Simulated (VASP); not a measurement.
# SrCo2P2 (I4/mmm) in VASP: notebook

SrCo2P2 is run at these levels: PBEsol; tasks: single point.

All numbers are computed with VASP 6.6.1; they aren't measurements. Logs are shortened: lines on timing, memory, paths and dates and some standing lists are left out, and cuts for length are marked.

### Step 1. The cell of the first run

The structure is tetragonal, space group I4/mmm (No. 139). Conventional cell: a = 3.664 Å, b = 3.664 Å, c = 11.112 Å, α = 90.00°, β = 90.00°, γ = 90.00°. Sr (site symmetry 4/mmm) has 10 P at 3.05 to 3.94 Å and 8 Co at 3.33 Å and 4 Sr at 3.66 Å within 4.0 Å. Within 2.9 Å of Co (site symmetry -4m2) lie 4 P at 2.17 Å and 4 Co at 2.59 Å. Within 2.9 Å of P (site symmetry 4mm) lie 4 Co at 2.17 Å.

### Step 2. Single point, PBEsol, collinear spin, ferromagnetic start (14.92 Å³/atom)

The input, INCAR:

```
SYSTEM = SrCo2P2
PREC = Accurate
ENCUT = 600
EDIFF = 1E-6
ISMEAR = 0
SIGMA = 0.1
LREAL = .FALSE.
LASPH = .TRUE.
NELM = 200
ALGO = Normal
ISIF = 2
LWAVE = .FALSE.
LCHARG = .FALSE.
ISPIN = 2
MAGMOM = 0 0.35 0.35 0 0
LORBIT = 11
LMAXMIX = 4
GGA = PS
NBANDS = 31
GGA_COMPAT = .FALSE.
KPAR = 4
```

The input, KPOINTS:

```
regular mesh
0
G
  14 14 14
  0 0 0
```

The input, POSCAR:

```
SrCo2P2
1.0
   -1.8320592191      1.8320592191      5.5561603561
    1.8320592191     -1.8320592191      5.5561603561
    1.8320592191      1.8320592191     -5.5561603561
Sr Co P
1 2 2
Direct
    0.0000000000      0.0000000000      0.0000000000
    0.7500000000      0.2500000000      0.5000000000
    0.2500000000      0.7500000000      0.5000000000
    0.3547334516      0.3547334516      0.0000000000
    0.6452665484      0.6452665484      0.0000000000
```

Potentials or basis: VASP PAW PBE potentials, release 64 (Sr_sv, Co, P).

The run is started by

```console
> cat potpaw_PBE.64/Sr_sv/POTCAR potpaw_PBE.64/Co/POTCAR potpaw_PBE.64/P/POTCAR > POTCAR
> mpirun -np 4 vasp_std > vasp.out
```

OUTCAR:

```text
SYSTEM = SrCo2P2
   PREC = Accurate
   ENCUT = 600
   EDIFF = 1E-6
   ISMEAR = 0
   LREAL = .FALSE.
   LASPH = .TRUE.
   NELM = 200
   ISIF = 2
   ISPIN = 2
   LORBIT = 11
   GGA = PS

 ion  position               nearest neighbor table
   1  0.000  0.000  0.000-   5 3.05   5 3.05   5 3.05   4 3.05   5 3.05   4 3.05   4 3.05   4 3.05
                             2 3.33   3 3.33   2 3.33   3 3.33   2 3.33   2 3.33   3 3.33   3 3.33
   2  0.750  0.250  0.500-   4 2.17   5 2.17   4 2.17   5 2.17   3 2.59   3 2.59   3 2.59   3 2.59
                             1 3.33   1 3.33   1 3.33   1 3.33
   3  0.250  0.750  0.500-   4 2.17   5 2.17   4 2.17   5 2.17   2 2.59   2 2.59   2 2.59   2 2.59
                             1 3.33   1 3.33   1 3.33   1 3.33
   4  0.355  0.355  0.000-   2 2.17   3 2.17   3 2.17   2 2.17   1 3.05   1 3.05   1 3.05   1 3.05
                             1 3.94
   5  0.645  0.645  0.000-   3 2.17   2 2.17   2 2.17   3 2.17   1 3.05   1 3.05   1 3.05   1 3.05
                             1 3.94

  LATTYP: Found a body centered tetragonal cell.
 ALAT       =     3.6641184382
 C/A-ratio  =     3.0327405895

  Lattice vectors:

 A1 = (  -1.8320592191,   1.8320592191,   5.5561603561)
 A2 = (   1.8320592191,  -1.8320592191,   5.5561603561)
 A3 = (   1.8320592191,   1.8320592191,  -5.5561603561)

Analysis of symmetry for initial positions (statically):
=====================================================================
 Subroutine PRICEL returns:
 Original cell was already a primitive cell.

 Routine SETGRP: Setting up the symmetry group for a
 body centered tetragonal supercell.

 Subroutine GETGRP returns: Found 16 space group operations
 (whereof 16 operations were pure point group operations)
 out of a pool of 16 trial point group operations.

The static configuration has the point symmetry D_4h.

Analysis of symmetry for dynamics (positions and initial velocities):
=====================================================================
 Subroutine PRICEL returns:
 Original cell was already a primitive cell.

 Routine SETGRP: Setting up the symmetry group for a
 body centered tetragonal supercell.

 Subroutine GETGRP returns: Found 16 space group operations
 (whereof 16 operations were pure point group operations)
 out of a pool of 16 trial point group operations.

The dynamic configuration has the point symmetry D_4h.

Analysis of structural, dynamic, and magnetic symmetry:
=====================================================================
 Subroutine PRICEL returns:
 Original cell was already a primitive cell.

 Routine SETGRP: Setting up the symmetry group for a
 body centered tetragonal supercell.

 Subroutine GETGRP returns: Found 16 space group operations
 (whereof 16 operations were pure point group operations)
 out of a pool of 16 trial point group operations.

The overall configuration has the point symmetry D_4h.

 Subroutine INISYM returns: Found 16 space group operations
 (whereof 16 operations are pure point group operations),
 and found     1 'primitive' translations

----------------------------------------------------------------------------------------

                                     Primitive cell

  volume of cell :      74.5957

  direct lattice vectors                    reciprocal lattice vectors
    -1.832059219  1.832059219  5.556160356     0.000000000  0.272916942  0.089990203
     1.832059219 -1.832059219  5.556160356     0.272916942  0.000000000  0.089990203
     1.832059219  1.832059219 -5.556160356     0.272916942  0.272916942  0.000000000

  length of vectors
     6.130562769  6.130562769  6.130562769     0.287370656  0.287370656  0.385962841

  position of ions in fractional coordinates (direct lattice)
     0.000000000  0.000000000  0.000000000
     0.750000000  0.250000000  0.500000000
     0.250000000  0.750000000  0.500000000
     0.354733452  0.354733452  0.000000000
     0.645266548  0.645266548  0.000000000

  ion indices of the primitive-cell ions
   primitive index   ion index
                 1           1
                 2           2
                 3           3
                 4           4
                 5           5

----------------------------------------------------------------------------------------

 KPOINTS: regular mesh

Automatic generation of k-mesh.
 Grid dimensions read from file:
 generate k-points for:   14   14   14

 Generating k-lattice:

  Cartesian coordinates                     Fractional coordinates (reciprocal lattice)
     0.000000000  0.019494067  0.006427872     0.071428571  0.000000000 -0.000000000
     0.019494067  0.000000000  0.006427872     0.000000000  0.071428571 -0.000000000
     0.019494067  0.019494067  0.000000000     0.000000000  0.000000000  0.071428571

  Length of vectors
     0.020526475  0.020526475  0.027568774

  Shift w.r.t. Gamma in fractional coordinates (k-lattice)
     0.000000000  0.000000000  0.000000000

 Subroutine IBZKPT returns following result:
 ===========================================

 Found    244 irreducible k-points:

 Following reciprocal coordinates:
            Coordinates               Weight
  0.000000  0.000000  0.000000      1.000000
  0.071429  0.000000  0.000000      8.000000
  0.142857  0.000000 -0.000000      8.000000
  0.214286  0.000000 -0.000000      8.000000
  0.285714  0.000000  0.000000      8.000000
  0.357143  0.000000 -0.000000      8.000000
[... 16 lines left out ...]
  0.214286  0.142857 -0.000000     16.000000
  0.285714  0.142857  0.000000     16.000000
 [... further k-points ...]
   k-points           NKPTS =    244   k-points in BZ     NKDIM =    244   number of bands    NBANDS=     31
   number of dos      NEDOS =    301   number of ions     NIONS =      5
   total plane-waves  NPLWV = 125000
   dimension x,y,z NGX =    50 NGY =   50 NGZ =   50
   dimension x,y,z NGXF=   100 NGYF=  100 NGZF=  100
   ions per type =               1   2   2
   NGX,Y,Z   is equivalent  to a cutoff of  13.56, 13.56, 13.56 a.u.
   NGXF,Y,Z  is equivalent  to a cutoff of  27.12, 27.12, 27.12 a.u.
 SYSTEM =  SrCo2P2
   PREC   = accura    normal or accurate (medium, high low for compatibility)
   ISTART =      0    job   : 0-new  1-cont  2-samecut
   ICHARG =      2    charge: 1-file 2-atom 10-const
   ISPIN  =      2    spin polarized calculation?
   LNONCOLLINEAR =      F non collinear calculations
   LSORBIT =      F    spin-orbit coupling
   LASPH  =      T    aspherical Exc in radial PAW
   ENCUT  =  600.0 eV  44.10 Ry    6.64 a.u.  12.24 12.24 12.24*2*pi/ulx,y,z
   NELM   =    200;   NELMIN=  2; NELMDL= -5     # of ELM steps
   EDIFF  = 0.1E-05   stopping-criterion for ELM
   LREAL  =      F    real-space projection
   EDIFFG = 0.1E-04   stopping-criterion for IOM
   NSW    =      0    number of steps for IOM
   IBRION =     -1    ionic relax: 0-MD 1-quasi-New 2-CG
   NFREE  =      0    steps in history (QN), initial steepest desc. (CG)
   ISIF   =      2    stress and relaxation
   ISYM   =      2    0-nonsym 1-usesym 2-fastsym
   POTIM  = 0.5000    time-step for ionic-motion
   TEBEG  =    0.0;   TEEND  =   0.0 temperature during run
   PSTRESS=    0.0 pullay stress
   NELECT =      38.0000    total number of electrons
   NUPDOWN=      -1.0000    fix difference up-down
   EMIN   =  10.00;   EMAX   =-10.00  energy-range for DOS
   EFERMI =   0.00;   METHOD = LEGACY
   ISMEAR =     0;   SIGMA  =   0.10  broadening in eV -4-tet -1-fermi 0-gaus
   EFERMI_NEDOS =   21; number of points for ismear=-14 and -15
   IALGO  =     38    algorithm
   IMIX   =      4    mixing-type and parameters
     AMIX     =   0.40;   BMIX     =  1.00
     AMIX_MAG =   1.60;   BMIX_MAG =  1.00
  volume/ion in A,a.u.               =      14.92       100.68
  Fermi-wavevector in a.u.,A,eV,Ry     =   1.307469  2.470758 23.258826  1.709475
  Thomas-Fermi vector in A             =   2.438202
   LORBIT       =     11    0 simple, 1 ext, 2 COOP (PROOUT), +10 PAW based schemes
   GGA     = PS    functional components
   LHFCALC =     F    Hartree Fock is set to
   AEXX    =    0.0000 exact exchange contribution
   IVDW    =     0    specifies the selected vdW correction
   LEPSILON=     F    determine dielectric tensor
   LRPA    =     F    only Hartree local field effects (RPA)
 spin polarized calculation
 Gauss-broadening in eV      SIGMA  =   0.10
  energy-cutoff  :      600.00
  volume of cell :       74.60
 maximum number of plane-waves:      2554
 NGX is ok and might be reduce to    50
   NGX = 25   NGY = 25   NGZ = 25

 number of electron      37.9999998 magnetization      -0.0279628

 number of electron      37.9999998 magnetization       0.0039821

 Free energy of the ion-electron system (eV)
  ---------------------------------------------------
  ext. energy  EPLUGINS =         0.00000000
  ---------------------------------------------------
  free energy    TOTEN  =       -33.27425553 eV

  energy without entropy =      -33.25079603  energy(sigma->0) =      -33.26252578

 E-fermi :   8.2495     XC(G=0): -11.6392

 val. band max:        8.2492403785   @ k =   0.5000   0.5000   0.3571
 cond. band min:       8.2517142292   @ k =   0.5000   0.5000   0.3571
 fundamental gap:      0.0024738508
 Fermi energy:         8.2494601538

 spin component 1

 k-point     1 :       0.0000    0.0000    0.0000
  band No.  band energies     occupation
      1     -26.5938      1.00000
      2      -8.8803      1.00000
      3      -8.5755      1.00000
      4      -8.5755      1.00000
      5      -4.9901      1.00000
      6      -2.3580      1.00000
[... 23 lines left out ...]
     30      14.2771      0.00000
     31      17.1132      0.00000

 k-point     2 :       0.0714    0.0000    0.0000
  band No.  band energies     occupation
      1     -26.5918      1.00000
      2      -8.8743      1.00000
      3      -8.6152      1.00000
      4      -8.5722      1.00000
      5      -4.9243      1.00000
      6      -2.3778      1.00000
[... 740 lines left out ...]
 k-point    24 :       0.2857    0.1429    0.0000
  band No.  band energies     occupation
      1     -26.5607      1.00000
      2      -8.9916      1.00000
      3      -8.7847      1.00000
      4      -8.6522      1.00000
      5      -3.9171      1.00000
      6      -2.6381      1.00000
[... 23 lines left out ...]
     30      15.9893      0.00000
     31      16.3515      0.00000

 [... further k-points ...]

 spin component 2

 k-point     1 :       0.0000    0.0000    0.0000
  band No.  band energies     occupation
      1     -26.5938      1.00000
      2      -8.8803      1.00000
      3      -8.5755      1.00000
      4      -8.5755      1.00000
      5      -4.9901      1.00000
      6      -2.3579      1.00000
[... 23 lines left out ...]
     30      14.2773      0.00000
     31      17.1134      0.00000

 k-point     2 :       0.0714    0.0000    0.0000
  band No.  band energies     occupation
      1     -26.5917      1.00000
      2      -8.8742      1.00000
      3      -8.6151      1.00000
      4      -8.5721      1.00000
      5      -4.9243      1.00000
      6      -2.3777      1.00000
[... 740 lines left out ...]
 k-point    24 :       0.2857    0.1429    0.0000
  band No.  band energies     occupation
      1     -26.5606      1.00000
      2      -8.9915      1.00000
      3      -8.7847      1.00000
      4      -8.6522      1.00000
      5      -3.9171      1.00000
      6      -2.6380      1.00000
[... 23 lines left out ...]
     30      15.9895      0.00000
     31      16.3518      0.00000

 [... further k-points ...]

------------------------ aborting loop because EDIFF is reached ----------------------------------------

  FORCE on cell =-STRESS in cart. coord.  units (eV):
  Direction    XX          YY          ZZ          XY          YZ          ZX
  --------------------------------------------------------------------------------------
  -------------------------------------------------------------------------------------
  Total        2.8311394      2.8311394      3.1034297      0.0000000      0.0000000      0.0000000
  in kB       60.8076267     60.8076267     66.6559185      0.0000000      0.0000000      0.0000000
  external PRESSURE =      62.7570573 kB  Pullay stress =       0.0000000 kB

 VOLUME and BASIS-vectors are now :
 -----------------------------------------------------------------------------
  energy-cutoff  :      600.00
  volume of cell :       74.60
      direct lattice vectors                 reciprocal lattice vectors
    -1.832059219  1.832059219  5.556160356     0.000000000  0.272916942  0.089990203
     1.832059219 -1.832059219  5.556160356     0.272916942  0.000000000  0.089990203
     1.832059219  1.832059219 -5.556160356     0.272916942  0.272916942  0.000000000

 POSITION                                       TOTAL-FORCE (eV/Angst)
 -----------------------------------------------------------------------------------
      0.00000      0.00000      0.00000         0.000000      0.000000     -0.000000
     -0.00000      1.83206      2.77808         0.000000      0.000000     -0.000000
      1.83206     -0.00000      2.77808         0.000000      0.000000     -0.000000
      0.00000      0.00000      3.94191        -0.000000     -0.000000      0.054829
      0.00000      0.00000      7.17041         0.000000      0.000000     -0.054829
 -----------------------------------------------------------------------------------
    total drift:                               -0.000000      0.000000      0.000000

  FREE ENERGIE OF THE ION-ELECTRON SYSTEM (eV)
  ---------------------------------------------------
  free  energy   TOTEN  =       -33.2742555286 eV

  energy  without entropy=      -33.2507960326  energy(sigma->0) =      -33.26252578

 total charge

# of ion       s       p       d       tot
------------------------------------------
    1        2.014   5.766   0.322   8.102
    2        0.484   0.652   7.541   8.677
    3        0.484   0.652   7.541   8.677
    4        1.031   1.492   0.000   2.524
    5        1.031   1.492   0.000   2.524
--------------------------------------------------
tot          5.044  10.055  15.405  30.504

 magnetization (x)

# of ion       s       p       d       tot
------------------------------------------
    1        0.000   0.000   0.000   0.000
    2        0.000  -0.000   0.002   0.002
    3        0.000  -0.000   0.002   0.002
    4        0.000   0.000   0.000   0.000
    5        0.000   0.000   0.000   0.000
--------------------------------------------------
tot          0.000   0.000   0.005   0.005
```

Wall time 12 min (4 MPI ranks of AMD EPYC 9R45 (Zen 5), shared host); peak memory 1.2 GiB.

Results:

```
Free energy                                           : -33.2743 eV
Pressure                                              : 6.3 GPa
Largest force                                         : 0.055 eV/Å
Band gap on the k mesh                                : zero (filled and empty bands overlap)
Net moment                                            : 0.00 μB per cell
Valence electrons inside the program's atomic spheres : Sr 8.10; Co 8.68; P 2.52
```

Forces in eV/Å, atoms in the order of the input:
```
Sr   0.000  0.000  0.000
Co   0.000  0.000  0.000
Co   0.000  0.000  0.000
P    0.000  0.000  0.055
P    0.000  0.000 -0.055
```

Caveat: the cell stands under pressure; the PAW data sets were made with another functional, which shifts forces and pressure a little.

### Step 3. Single point, PBEsol, collinear spin, ferromagnetic start (14.44 Å³/atom)

This run uses another cell than the first one, of 14.44 Å³/atom.

The input, INCAR:

```
SYSTEM = SrCo2P2
PREC = Accurate ; ENCUT = 600
EDIFF = 1E-6 ; ISMEAR = 0
SIGMA = 0.1 ; LREAL = .FALSE.
LASPH = .TRUE. ; NELM = 200
ALGO = Normal ; ISIF = 2
LWAVE = .FALSE. ; LCHARG = .FALSE.
ISPIN = 2 ; MAGMOM = 0 0.35 0.35 0 0
LORBIT = 11 ; LMAXMIX = 4
GGA = PS ; NBANDS = 31
GGA_COMPAT = .FALSE. ; KPAR = 4
```

The input, KPOINTS:

```
Automatic mesh
0
G
  14 14 14
  0 0 0
```

The input, POSCAR:

```
SrCo2P2
1.0
   -1.8151346612      1.8151346612      5.4796096936
    1.8151346612     -1.8151346612      5.4796096936
    1.8151346612      1.8151346612     -5.4796096936
Sr Co P
1 2 2
Direct
    0.0000000000      0.0000000000      0.0000000000
    0.7500000000      0.2500000000      0.5000000000
    0.2500000000      0.7500000000      0.5000000000
    0.3571533348      0.3571533348      0.0000000000
    0.6428466652      0.6428466652      0.0000000000
```

Potentials or basis: VASP PAW PBE potentials, release 64 (Sr_sv, Co, P).

The run is started by

```console
> cat potpaw_PBE.64/Sr_sv/POTCAR potpaw_PBE.64/Co/POTCAR potpaw_PBE.64/P/POTCAR > POTCAR
> mpirun -np 4 vasp_std > vasp.out
```

Run time: 5 min. Hardware: 4 MPI ranks of Intel Xeon 6975P-C (Granite Rapids), shared host; peak memory 1.2 GiB.

The run converged. Its results:

* Free energy: -33.1516 eV
* Pressure: 10.3 GPa
* Largest force: 0.020 eV/Å
* Band gap on the k mesh: zero (filled and empty bands overlap)
* Net moment: -0.01 μB per cell
* Valence electrons inside the program's atomic spheres: Sr 8.14; Co 8.72; P 2.53

Forces in eV/Å, atoms in the order of the input:
```
Sr   0.000  0.000  0.000
Co   0.000  0.000  0.000
Co   0.000  0.000  0.000
P    0.000  0.000 -0.020
P    0.000  0.000  0.020
```

Stress tensor (GPa, compression positive):
```
10.36  0.00  0.00
 0.00 10.36  0.00
 0.00  0.00 10.19
```

Levels at points of the mesh, in eV from the Fermi level:
Spin up:
```
           k point  band 17  band 18  band 19  band 20  band 21  band 22
(0.00, 0.00, 0.00)    -0.89    -0.89    -0.30     0.41     2.30     2.30
(0.50, 0.00, 0.00)    -1.91    -1.65     0.50     0.53     0.71     1.84
(0.50, 0.50, 0.00)    -1.45    -1.45    -1.40    -1.24     0.08     0.13
(0.50, 0.50, 0.50)    -0.65    -0.65    -0.30     0.16     1.29     2.36
```
Spin down:
| k point | band 17 | band 18 | band 19 | band 20 | band 21 | band 22 |
| --- | --- | --- | --- | --- | --- | --- |
| (0.00, 0.00, 0.00) | -0.89 | -0.89 | -0.31 | 0.41 | 2.30 | 2.30 |
| (0.50, 0.00, 0.00) | -1.91 | -1.65 | 0.49 | 0.53 | 0.71 | 1.84 |
| (0.50, 0.50, 0.00) | -1.45 | -1.45 | -1.40 | -1.25 | 0.07 | 0.12 |
| (0.50, 0.50, 0.50) | -0.65 | -0.65 | -0.32 | 0.16 | 1.29 | 2.35 |

Caveat: the cell stands under pressure; the PAW data sets were made with another functional, which shifts forces and pressure a little.
